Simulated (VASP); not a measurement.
# LiPb (P1) in VASP: notebook, part 2 of 2

VASP 6.6.1.

### Step 4. Single point, PBEsol

INCAR reads:

```
SYSTEM = LiPb
PREC = Accurate
ENCUT = 750
EDIFF = 1E-6
ISMEAR = -1
SIGMA = 0.05
LREAL = .False.
LASPH = .True.
NELM = 120
ALGO = Normal
ISIF = 2
LWAVE = .False.
LCHARG = .False.
GGA = PS
NBANDS = 16
GGA_COMPAT = .False.
```

KPOINTS reads:

```
Automatic mesh
0
Gamma
  6 6 6
  0 0 0
```

POSCAR reads:

```
LiPb
1.0
    3.5427800000      0.0099600000     -0.0018100000
    0.0099600000      3.3426100000     -0.0344300000
   -0.0018100000     -0.0344300000      3.5594000000
Li Pb
1 1
Direct
    0.4970141984      0.5046740014      0.4941855314
    0.0096300000      0.0061100000      0.9961800000
```

Potentials or basis: VASP PAW PBE potentials, release 64 (Li_sv, Pb_d).

Run with:

```console
$ cat potpaw_PBE.64/Li_sv/POTCAR potpaw_PBE.64/Pb_d/POTCAR > POTCAR
$ mpirun -np 1 vasp_std > vasp.out
```

OUTCAR:

```text
SYSTEM = LiPb
   PREC = Accurate
   ENCUT = 750
   EDIFF = 1E-6
   ISMEAR = -1
   LREAL = .False.
   LASPH = .True.
   NELM = 120
   ISIF = 2
   GGA = PS

 ion  position               nearest neighbor table
   1  0.497  0.505  0.494-   2 2.97   2 2.97   2 3.00   2 3.01   2 3.02   2 3.03   2 3.06   2 3.07

   2  0.010  0.006  0.996-   1 2.97   1 2.97   1 3.00   1 3.01   1 3.02   1 3.03   1 3.06   1 3.07

  LATTYP: Found a triclinic cell.
 ALAT       =     3.3428021537
 B/A-ratio  =     1.0648452445
[... 649 lines left out ...]
------------------------ aborting loop because EDIFF is reached ----------------------------------------

  FORCE on cell =-STRESS in cart. coord.  units (eV):
  Direction    XX          YY          ZZ          XY          YZ          ZX
  --------------------------------------------------------------------------------------
  -------------------------------------------------------------------------------------
  Total        0.0617075      0.6559300      0.1239216     -0.0333268      0.1275991      0.0045152
  in kB        2.3457889     24.9349442      4.7108344     -1.2669047      4.8506351      0.1716451
  external PRESSURE =      10.6638558 kB  Pullay stress =       0.0000000 kB

 VOLUME and BASIS-vectors are now :
 -----------------------------------------------------------------------------
  energy-cutoff  :      750.00
  volume of cell :       42.15
      direct lattice vectors                 reciprocal lattice vectors
     3.542780000  0.009960000 -0.001810000     0.282266640 -0.000839677  0.000135414
     0.009960000  3.342610000 -0.034430000    -0.000839677  0.299199725  0.002893726
    -0.001810000 -0.034430000  3.559400000     0.000135414  0.002893726  0.280974287

 POSITION                                       TOTAL-FORCE (eV/Angst)
 -----------------------------------------------------------------------------------
      1.76494      1.67486      1.74073         0.079457      0.007091      0.013719
      0.03237     -0.01378      3.54558        -0.079457     -0.007091     -0.013719
 -----------------------------------------------------------------------------------
    total drift:                               -0.000272      0.000360     -0.000277

  FREE ENERGIE OF THE ION-ELECTRON SYSTEM (eV)
  ---------------------------------------------------
  free  energy   TOTEN  =        -6.5812767766 eV

  energy  without entropy=       -6.5761402734  energy(sigma->0) =       -6.57870853
```

Wall time 63 s (1 thread of Intel Xeon Platinum 8488C (Sapphire Rapids), shared host); peak memory 0.27 GiB.

Results:

* Free energy: -6.5813 eV
* Pressure: 1.1 GPa
* Largest force: 0.081 eV/Å
* Band gap on the k mesh: zero (an odd number of electrons rules out a gap without spin polarisation)

Forces on the atoms (eV/Å):
```
Li   0.079  0.007  0.014
Pb  -0.079 -0.007 -0.014
```

Levels at points of the mesh, in eV from the Fermi level:
```tsv
k point	band 7	band 8	band 9	band 10	band 11	band 12
(0.00, 0.00, 0.00)	-10.90	1.71	1.81	3.21	5.41	6.07
(0.50, 0.00, 0.00)	-9.42	-4.30	4.03	5.58	6.13	6.84
(0.00, 0.50, 0.00)	-8.89	-4.25	4.49	4.60	5.76	7.15
(0.50, 0.50, 0.00)	-7.19	-3.12	-2.79	2.35	6.34	8.07
(0.00, 0.00, 0.50)	-9.45	-4.30	4.10	5.53	6.20	6.89
(0.50, 0.00, 0.50)	-7.78	-3.20	-3.17	2.03	7.40	9.06
(0.00, 0.50, 0.50)	-7.23	-3.17	-2.78	2.34	6.43	8.22
(0.50, 0.50, 0.50)	-5.68	-1.11	-0.59	-0.54	2.30	2.48
```

Caveat: the PAW data sets were made with another functional, which shifts forces and pressure a little; spin-orbit coupling is left out, which moves the levels of the heavy elements.

### Step 5. Single point, PBEsol

INCAR reads:

```
PREC = Accurate
ENCUT = 750
EDIFF = 1E-6
ISMEAR = -1
SIGMA = 0.05
LREAL = F
LASPH = T
NELM = 120
ALGO = Normal
ISIF = 2
LWAVE = F
LCHARG = F
GGA = PS
NBANDS = 16
GGA_COMPAT = F
```

KPOINTS reads:

```
Automatic mesh
0
Gamma
  6 6 6
```

Edit POSCAR of step 4 so:

```diff
@@ -8,3 +8,3 @@
 Direct
-    0.4970141984      0.5046740014      0.4941855314
+    0.4969932065      0.5121539945      0.4942578745
     0.0096300000      0.0061100000      0.9961800000
```

Run with:

```console
$ cat potpaw_PBE.64/Li_sv/POTCAR potpaw_PBE.64/Pb_d/POTCAR > POTCAR
$ mpirun -np 1 vasp_std > vasp.out
```

Wall time 56 s (1 thread of Intel Xeon Platinum 8488C (Sapphire Rapids), shared host); peak memory 0.26 GiB.

It converged, with:

| Property | Result |
| --- | --- |
| Free energy | -6.5809 eV |
| Pressure | 1.1 GPa |
| Largest force | 0.088 eV/Å |
| Band gap on the k mesh | zero (an odd number of electrons rules out a gap without spin polarisation) |

Forces on the atoms (eV/Å):
```
Li   0.081 -0.034  0.010
Pb  -0.081  0.034 -0.010
```

Stress tensor (GPa, compression positive):
```
 0.24 -0.15  0.02
-0.15  2.49  0.48
 0.02  0.48  0.47
```

Levels at points of the mesh, in eV from the Fermi level:
| k point | band 7 | band 8 | band 9 | band 10 | band 11 | band 12 |
| --- | --- | --- | --- | --- | --- | --- |
| (0.00, 0.00, 0.00) | -10.90 | 1.71 | 1.81 | 3.21 | 5.41 | 6.07 |
| (0.50, 0.00, 0.00) | -9.42 | -4.30 | 4.03 | 5.58 | 6.14 | 6.84 |
| (0.00, 0.50, 0.00) | -8.89 | -4.25 | 4.48 | 4.60 | 5.76 | 7.15 |
| (0.50, 0.50, 0.00) | -7.19 | -3.12 | -2.79 | 2.35 | 6.34 | 8.07 |
| (0.00, 0.00, 0.50) | -9.45 | -4.30 | 4.10 | 5.53 | 6.20 | 6.89 |
| (0.50, 0.00, 0.50) | -7.78 | -3.20 | -3.17 | 2.03 | 7.40 | 9.06 |
| (0.00, 0.50, 0.50) | -7.23 | -3.17 | -2.78 | 2.34 | 6.43 | 8.21 |
| (0.50, 0.50, 0.50) | -5.68 | -1.11 | -0.60 | -0.54 | 2.30 | 2.48 |

Caveat: the PAW data sets were made with another functional, which shifts forces and pressure a little; spin-orbit coupling is left out, which moves the levels of the heavy elements.
